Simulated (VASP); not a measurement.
**LiNbO2: the band gap, functional by functional**

Aim: the gap of LiNbO2 on one structure at many levels of theory. The starting structure is a computed structure from the Materials Project. The atoms were first relaxed with LDA in that cell, in a run that isn't shown, and the relaxed structure is the one below. Meshes and data sets differ where the inputs say so.

Program: VASP 6.6.1. Level of theory: Kohn-Sham DFT with plane waves and PAW; 9 levels of theory, named at each step. Results are calculated unless marked as measured.

## (1) The structure

It takes space group P6_3/mmc (No. 194, hexagonal). The conventional cell has a = 2.922 Å, b = 2.922 Å, c = 10.451 Å, α = 90.00°, β = 90.00°, γ = 120.00°. Nearest to Nb lie 6 O at 2.13 Å. Nearest to O lie 3 Nb at 2.13 Å and 3 Li at 2.14 Å. Nearest to Li lie 6 O at 2.14 Å. Farther neighbours and most contacts between anions are not listed.

Structure file:

```xyz
8
Lattice="2.9218 0.0000 0.0000 -1.4609 2.5303 0.0000 0.0000 0.0000 10.4510" Properties=species:S:1:pos:R:3 pbc="T T T"
Nb    1.4609    0.8434    2.6128
Nb    0.0000    1.6869    7.8383
O     1.4609    0.8434    9.1403
O     1.4609    0.8434    6.5363
O     0.0000    1.6869    3.9148
O     0.0000    1.6869    1.3108
Li    0.0000    0.0000    5.2255
Li    0.0000    0.0000    0.0000
```

## (2) Bands with LDA

LDA, the lowest rung, knows the local density alone.

INCAR reads:

```
SYSTEM = LiNbO2
PREC = Accurate
ENCUT = 580
EDIFF = 1E-06
NELM = 100
ISMEAR = 0
SIGMA = 0.03
LREAL = .FALSE.
ALGO = Normal
GGA = CA
NBANDS = 48
LASPH = .TRUE.
LORBIT = 11
LWAVE = .FALSE.
LCHARG = .FALSE.
KPAR = 8
```

POSCAR reads:

```
LiNbO2
1.0
    2.9217847386      0.0000000000      0.0000000000
   -1.4608923693      2.5303398080      0.0000000000
    0.0000000000      0.0000000000     10.4510348600
Nb O Li
2 4 2
Direct
    0.6666666667      0.3333333333      0.2500000000
    0.3333333333      0.6666666667      0.7500000000
    0.6666666667      0.3333333333      0.8745813633
    0.6666666667      0.3333333333      0.6254186367
    0.3333333333      0.6666666667      0.3745813633
    0.3333333333      0.6666666667      0.1254186367
    0.0000000000      0.0000000000      0.5000000000
    0.0000000000      0.0000000000      0.0000000000
```

KPOINTS reads:

```
Automatic mesh
0
Gamma
9 9 2
0 0 0
```

KPOINTS_OPT reads:

```
Line mode
8
Line-mode
Reciprocal
  0.00000000   0.00000000   0.00000000 GAMMA
  0.50000000   0.00000000   0.00000000 M

  0.50000000   0.00000000   0.00000000 M
  0.33333333   0.33333333   0.00000000 K

  0.33333333   0.33333333   0.00000000 K
  0.00000000   0.00000000   0.00000000 GAMMA

  0.00000000   0.00000000   0.00000000 GAMMA
  0.00000000   0.00000000   0.50000000 A

  0.00000000   0.00000000   0.50000000 A
  0.50000000   0.00000000   0.50000000 L

  0.50000000   0.00000000   0.50000000 L
  0.33333333   0.33333333   0.50000000 H

  0.33333333   0.33333333   0.50000000 H
  0.00000000   0.00000000   0.50000000 A

  0.50000000   0.00000000   0.50000000 L
  0.50000000   0.00000000   0.00000000 M

  0.33333333   0.33333333   0.00000000 K
  0.33333333   0.33333333   0.50000000 H
```

The projector-augmented-wave data sets are Nb_sv, O and Li_sv (LDA family, release 64).

Command:

```bash
$ mpirun -np 8 vasp_std
```

Log:

```text
[banner, memory and clock lines left out]
running    8 mpi-ranks, on    1 nodes
 distrk:  each k-point on    1 cores,    8 groups
 distr:  one band on    1 cores,    1 groups

 POSCAR found type information on POSCAR NbO Li
 POSCAR found :  3 types and       8 ions
|                                                                             |
|           W    W    AA    RRRRR   N    N  II  N    N   GGGG   !!!           |
|           W    W   A  A   R    R  NN   N  II  NN   N  G    G  !!!           |
|           W    W  A    A  R    R  N N  N  II  N N  N  G       !!!           |
|           W WW W  AAAAAA  RRRRR   N  N N  II  N  N N  G  GGG   !            |
|           WW  WW  A    A  R   R   N   NN  II  N   NN  G    G                |
|           W    W  A    A  R    R  N    N  II  N    N   GGGG   !!!           |
|                                                                             |
|     For optimal performance we recommend to set                             |
|       NCORE = 2 up to number-of-cores-per-socket                            |
|     NCORE specifies how many cores store one orbital (NPAR=cpu/NCORE).      |
|     This setting can greatly improve the performance of VASP for DFT.       |
|     The default, NCORE=1 might be grossly inefficient on modern             |
|     multi-core architectures or massively parallel machines. Do your        |
|     Unfortunately you need to use the default for GW and RPA                |
|     calculations (for HF NCORE is supported but not extensively tested      |
|     yet).                                                                   |
|                                                                             |

 LDA part: xc-table for (Slater(with rela. corr.)+CA(PZ))
 , standard interpolation
 POSCAR, INCAR and KPOINTS ok, starting setup
 FFT: planning ... GRIDC
 FFT: planning ... GRID_SOFT
 FFT: planning ... GRID
 WAVECAR not read
 entering main loop
       N       E                     dE             d eps       ncg     rms          rms(c)
DAV:   1     0.629357553747E+03    0.62936E+03   -0.29907E+04  2304   0.134E+03
DAV:   2    -0.169870264050E+02   -0.64634E+03   -0.60951E+03  2392   0.466E+02
DAV:   3    -0.743050224896E+02   -0.57318E+02   -0.55854E+02  3840   0.130E+02
DAV:   4    -0.785934672291E+02   -0.42884E+01   -0.42073E+01  3992   0.279E+01
DAV:   5    -0.787876389006E+02   -0.19417E+00   -0.19392E+00  3296   0.587E+00    0.198E+01
DAV:   6    -0.702903967441E+02    0.84972E+01   -0.20652E+01  3504   0.318E+01    0.754E+00
DAV:   7    -0.699774504567E+02    0.31295E+00   -0.26495E+00  3656   0.981E+00    0.424E+00
DAV:   8    -0.699123002597E+02    0.65150E-01   -0.43647E-01  3648   0.396E+00    0.792E-01
DAV:   9    -0.699042012806E+02    0.80990E-02   -0.44633E-02  3624   0.138E+00    0.524E-01
DAV:  10    -0.699046601844E+02   -0.45890E-03   -0.66351E-03  3464   0.494E-01    0.169E-01
DAV:  11    -0.699044436183E+02    0.21657E-03   -0.16995E-03  3528   0.269E-01    0.512E-02
DAV:  12    -0.699044383479E+02    0.52704E-05   -0.88785E-05  3264   0.605E-02    0.710E-03
DAV:  13    -0.699044387118E+02   -0.36390E-06   -0.10882E-05  3592   0.231E-02    0.707E-03
DAV:  14    -0.699044381402E+02    0.57153E-06   -0.18166E-06  2296   0.810E-03
   1 F= -.69904438E+02 E0= -.69904438E+02  d E =-.252981E-62
 Start KPOINTS_OPT (optional k-point list driver)
k-point batch [1-24\72]
       N       E                     dE             ncg
DAV:   1     0.304472760983E+04   -0.37896E+05     2304
DAV:   2    -0.126514038959E+05   -0.15696E+05     2312
DAV:   3    -0.140365525835E+05   -0.13851E+04     3800
DAV:   4    -0.141622508805E+05   -0.12570E+03     3952
DAV:   5    -0.141671501650E+05   -0.48993E+01     3376
DAV:   6    -0.141672588356E+05   -0.10867E+00     3576
DAV:   7    -0.141672627525E+05   -0.39169E-02     3280
DAV:   8    -0.141672628556E+05   -0.10310E-03     3576
DAV:   9    -0.141672628619E+05   -0.63228E-05     2416
DAV:  10    -0.141672628621E+05   -0.14072E-06     1920
[...]
k-point batch [49-72\72]
       N       E                     dE             ncg
DAV:   1     0.253432251236E+04   -0.49951E+05     2304
DAV:   2    -0.127915536991E+05   -0.15326E+05     2312
DAV:   3    -0.141278340820E+05   -0.13363E+04     3792
DAV:   4    -0.142379841017E+05   -0.11015E+03     3936
DAV:   5    -0.142423066342E+05   -0.43225E+01     3400
DAV:   6    -0.142424109580E+05   -0.10432E+00     3632
DAV:   7    -0.142424135391E+05   -0.25811E-02     3288
DAV:   8    -0.142424135999E+05   -0.60742E-04     3432
DAV:   9    -0.142424136013E+05   -0.14557E-05     2240
DAV:  10    -0.142424136014E+05   -0.10846E-06     1880
```

The job ended after 42 s (8 MPI ranks of Intel Xeon Platinum 8175M at 2.50GHz (Skylake/Cascade Lake), shared host; peak memory 2.4 GiB; 5.4 min of CPU time).

Lines that name or quote the potential files are left out of all logs, and their timing lines are given in words.

OUTCAR, selected parts (step 2):

```text
ion  position               nearest neighbor table
   1  0.667  0.333  0.250-   5 2.13   6 2.13   5 2.13   6 2.13   5 2.13   6 2.13
   2  0.333  0.667  0.750-   3 2.13   4 2.13   3 2.13   4 2.13   3 2.13   4 2.13
   3  0.667  0.333  0.875-   2 2.13   2 2.13   2 2.13   8 2.14   8 2.14   8 2.14
   4  0.667  0.333  0.625-   2 2.13   2 2.13   2 2.13   7 2.14   7 2.14   7 2.14
   5  0.333  0.667  0.375-   1 2.13   1 2.13   1 2.13   7 2.14   7 2.14   7 2.14
   6  0.333  0.667  0.125-   1 2.13   1 2.13   1 2.13   8 2.14   8 2.14   8 2.14
   7  0.000  0.000  0.500-   4 2.14   5 2.14   5 2.14   4 2.14   4 2.14   5 2.14
   8  0.000  0.000  0.000-   3 2.14   6 2.14   6 2.14   3 2.14   3 2.14   6 2.14

  LATTYP: Found a hexagonal cell.
 ALAT       =     2.9217847386
 C/A-ratio  =     3.5769352622

 Subroutine GETGRP returns: Found 24 space group operations
 (whereof 12 operations were pure point group operations)

The static configuration has the point symmetry D_3d.
 The point group associated with its full space group is D_6h.

 Found     24 irreducible k-points:

   k-points           NKPTS =     24   k-points in BZ     NKDIM =     24   number of bands    NBANDS=     48

   dimension x,y,z NGX =    24 NGY =   24 NGZ =   84
   dimension x,y,z NGXF=    48 NGYF=   48 NGZF=  168

   ENCUT  =  580.0 eV  42.63 Ry    6.53 a.u.   5.74  5.74 20.52*2*pi/ulx,y,z

   NELECT =      56.0000    total number of electrons

 k-points in reciprocal lattice and weights: Automatic mesh
   0.00000000  0.00000000  0.00000000       0.006
   0.11111111 -0.00000000  0.00000000       0.037
   0.22222222  0.00000000  0.00000000       0.037
   0.33333333 -0.00000000  0.00000000       0.037
   0.44444444  0.00000000  0.00000000       0.037
   0.11111111  0.11111111  0.00000000       0.037
   0.22222222  0.11111111  0.00000000       0.074
   0.33333333  0.11111111  0.00000000       0.074
   0.44444444  0.11111111  0.00000000       0.037
[...]
0.33333333  0.22222222  0.50000000       0.074
   0.33333333  0.33333333  0.50000000       0.012

 average (electrostatic) potential at core
       1 -80.5166       2 -80.5166       3 -68.9135       4 -68.9135       5 -68.9135
       6 -68.9135       7 -58.9960       8 -58.9960

 E-fermi :   9.1739

 k-point     1 :       0.0000    0.0000    0.0000
  band No.  band energies     occupation
    ...
     24       4.2208      2.00000
     25       4.2208      2.00000
     26       5.0036      2.00000
     27       8.4124      2.00000
     28       8.8254      2.00000
     29      10.4129      0.00000
     30      10.4129      0.00000
     31      10.4972      0.00000
     32      10.4972      0.00000
     33      11.5088      0.00000
    ...

 k-point     2 :       0.1111   -0.0000    0.0000
  band No.  band energies     occupation
    ...
     24       4.0525      2.00000
     25       4.3759      2.00000
     26       5.0697      2.00000
     27       8.2651      2.00000
     28       8.3172      2.00000
     29      10.4966      0.00000
     30      10.5182      0.00000
     31      10.6349      0.00000
     32      10.7198      0.00000
     33      11.3056      0.00000
    ...

 k-point     3 :       0.2222    0.0000    0.0000
  band No.  band energies     occupation
    ...
     24       3.9599      2.00000
     25       4.3570      2.00000
     26       4.8786      2.00000
     27       7.5400      2.00000
     28       7.7660      2.00000
     29      10.8143      0.00000
     30      10.9486      0.00000
     31      11.0915      0.00000
     32      11.1713      0.00000
     33      11.1853      0.00000
    ...

  Total       -5.0866818     -5.0866818     -3.2719269     -0.0000000     -0.0000000      0.0000000
  in kB     -105.4772478   -105.4772478    -67.8465569     -0.0000000     -0.0000000      0.0000000
  external PRESSURE =     -92.9336842 kB  Pullay stress =       0.0000000 kB

  energy-cutoff  :      580.00
  volume of cell :       77.27
      direct lattice vectors                 reciprocal lattice vectors
     2.921784739  0.000000000  0.000000000     0.342256562  0.197601918  0.000000000
    -1.460892369  2.530339808  0.000000000     0.000000000  0.395203837  0.000000000
     0.000000000  0.000000000 10.451034860     0.000000000  0.000000000  0.095684304

 POSITION                                       TOTAL-FORCE (eV/Angst)
 -----------------------------------------------------------------------------------
      1.46089      0.84345      2.61276        -0.000000      0.000000      0.000000
     -0.00000      1.68689      7.83828        -0.000000     -0.000000      0.000000
      1.46089      0.84345      9.14028         0.000000     -0.000000      0.001390
      1.46089      0.84345      6.53627         0.000000     -0.000000     -0.001390
     -0.00000      1.68689      3.91476        -0.000000      0.000000      0.001390
     -0.00000      1.68689      1.31075        -0.000000      0.000000     -0.001390
      0.00000      0.00000      5.22552        -0.000000      0.000000      0.000000
      0.00000      0.00000      0.00000        -0.000000      0.000000      0.000000
 -----------------------------------------------------------------------------------
    total drift:                                0.000000     -0.000000      0.000000

  FREE ENERGIE OF THE ION-ELECTRON SYSTEM (eV)
  ---------------------------------------------------
  free  energy   TOTEN  =       -69.9044381402 eV

  energy  without entropy=      -69.9044381402  energy(sigma->0) =      -69.90443814

 total charge
# of ion       s       p       d       tot
------------------------------------------
    1        2.157   6.079   2.419  10.655
    2        2.157   6.079   2.419  10.655
    3        1.540   3.474   0.000   5.015
    4        1.540   3.474   0.000   5.015
    5        1.540   3.474   0.000   5.015
    6        1.540   3.474   0.000   5.015
    7        2.013   0.063   0.000   2.077
    8        2.013   0.063   0.000   2.077
--------------------------------------------------
tot         14.502  26.183   4.838  45.523

[... 3 further parts left out ...]
```

Spin-orbit coupling is off here; it would split degenerate levels. At this level the cell is under a tension of 9.3 GPa, so at these settings it is away from equilibrium.

LDA gives a direct gap of 1.588 eV.

## (3) Bands with PBE

PBE, the usual starting point, adds the gradient of the density.

INCAR, as its differences from that of step 2:

```diff
@@ -9,3 +9,3 @@
 ALGO = Normal
-GGA = CA
+GGA = PE
 NBANDS = 48
```

POSCAR is that of step 2.

KPOINTS is that of step 2.

KPOINTS_OPT is that of step 2.

PAW data sets: Nb_sv, O and Li_sv (PBE family, release 64).

Command:

```bash
$ mpirun -np 8 vasp_std
```

Log:

```text
[banner, memory and clock lines left out]
running    8 mpi-ranks, on    1 nodes
[...]
[... a notice as in an earlier step ...]

 LDA part: xc-table for (Slater+PW92), standard interpolation
 POSCAR, INCAR and KPOINTS ok, starting setup
[...]
entering main loop
       N       E                     dE             d eps       ncg     rms          rms(c)
DAV:   1     0.609856781285E+03    0.60986E+03   -0.30580E+04  2304   0.135E+03
DAV:   2    -0.168860620282E+02   -0.62674E+03   -0.59408E+03  2392   0.451E+02
DAV:   3    -0.676273256878E+02   -0.50741E+02   -0.49374E+02  3480   0.118E+02
DAV:   4    -0.721697891862E+02   -0.45425E+01   -0.44597E+01  3952   0.300E+01
[...]
DAV:  12    -0.633840388638E+02   -0.45418E-04   -0.84951E-05  2936   0.566E-02    0.105E-02
DAV:  13    -0.633840401358E+02   -0.12720E-05   -0.61530E-06  3344   0.160E-02    0.543E-03
DAV:  14    -0.633840399915E+02    0.14437E-06   -0.64512E-07  2024   0.494E-03
   1 F= -.63384040E+02 E0= -.63384040E+02  d E =-.526127E-20
 Start KPOINTS_OPT (optional k-point list driver)
k-point batch [1-24\72]
       N       E                     dE             ncg
DAV:   1     0.247684814871E+04   -0.38463E+05     2304
DAV:   2    -0.127437574279E+05   -0.15221E+05     2376
DAV:   3    -0.139715152696E+05   -0.12278E+04     3496
DAV:   4    -0.140897874191E+05   -0.11827E+03     3944
DAV:   5    -0.140929886505E+05   -0.32012E+01     3176
DAV:   6    -0.140930464554E+05   -0.57805E-01     3584
DAV:   7    -0.140930482374E+05   -0.17821E-02     3024
DAV:   8    -0.140930482671E+05   -0.29704E-04     3368
DAV:   9    -0.140930482676E+05   -0.51253E-06     2016
[...]
k-point batch [49-72\72]
       N       E                     dE             ncg
DAV:   1     0.198956218618E+04   -0.50496E+05     2304
DAV:   2    -0.128769626686E+05   -0.14867E+05     2360
DAV:   3    -0.140548990541E+05   -0.11779E+04     3456
DAV:   4    -0.141641667949E+05   -0.10927E+03     3856
DAV:   5    -0.141670063483E+05   -0.28396E+01     3328
DAV:   6    -0.141670557679E+05   -0.49420E-01     3512
DAV:   7    -0.141670572517E+05   -0.14838E-02     3192
DAV:   8    -0.141670572783E+05   -0.26605E-04     3120
DAV:   9    -0.141670572791E+05   -0.78628E-06     2264
```

Run time: 41 s. Hardware: 8 MPI ranks; peak memory 2.7 GiB.

Parts of OUTCAR (step 3):

```text
  Total        0.5486310      0.5486310      2.6264595      0.0000000     -0.0000000      0.0000000
  in kB       11.3763924     11.3763924     54.4621695      0.0000000     -0.0000000      0.0000000
  external PRESSURE =      25.7383181 kB  Pullay stress =       0.0000000 kB

 POSITION                                       TOTAL-FORCE (eV/Angst)
 -----------------------------------------------------------------------------------
      1.46089      0.84345      2.61276         0.000000      0.000000      0.000000
     -0.00000      1.68689      7.83828        -0.000000      0.000000      0.000000
      1.46089      0.84345      9.14028        -0.000000     -0.000000      0.539210
      1.46089      0.84345      6.53627         0.000000     -0.000000     -0.539210
     -0.00000      1.68689      3.91476        -0.000000     -0.000000      0.539210
     -0.00000      1.68689      1.31075         0.000000      0.000000     -0.539210
      0.00000      0.00000      5.22552         0.000000     -0.000000      0.000000
      0.00000      0.00000      0.00000         0.000000     -0.000000      0.000000
 -----------------------------------------------------------------------------------
    total drift:                                0.000000     -0.000000      0.000000

  FREE ENERGIE OF THE ION-ELECTRON SYSTEM (eV)
  ---------------------------------------------------
  free  energy   TOTEN  =       -63.3840399915 eV

  energy  without entropy=      -63.3840399915  energy(sigma->0) =      -63.38403999

[... 2 parts as in an earlier step ...]

[... 1 further part left out ...]
[key lines of the parts left out:]
E-fermi :   9.2185
```

PBE gives a direct gap of 1.628 eV. The least gap is +0.041 eV from that of LDA.

(Part 1 of 3 ends here.)

[Lines on the potential files, build, host, timing and source positions are cut from VASP's logs without a mark.]

[Logs are printed without paths, hosts, clocks, repeated set-up lines and the standing remarks that a program may print on its own settings, such as how far it seeks lower states.]

[Hosts, paths, dates, database ids (printed as entryN), source tags and the programs' standing remarks are cut or masked in the printed files.]
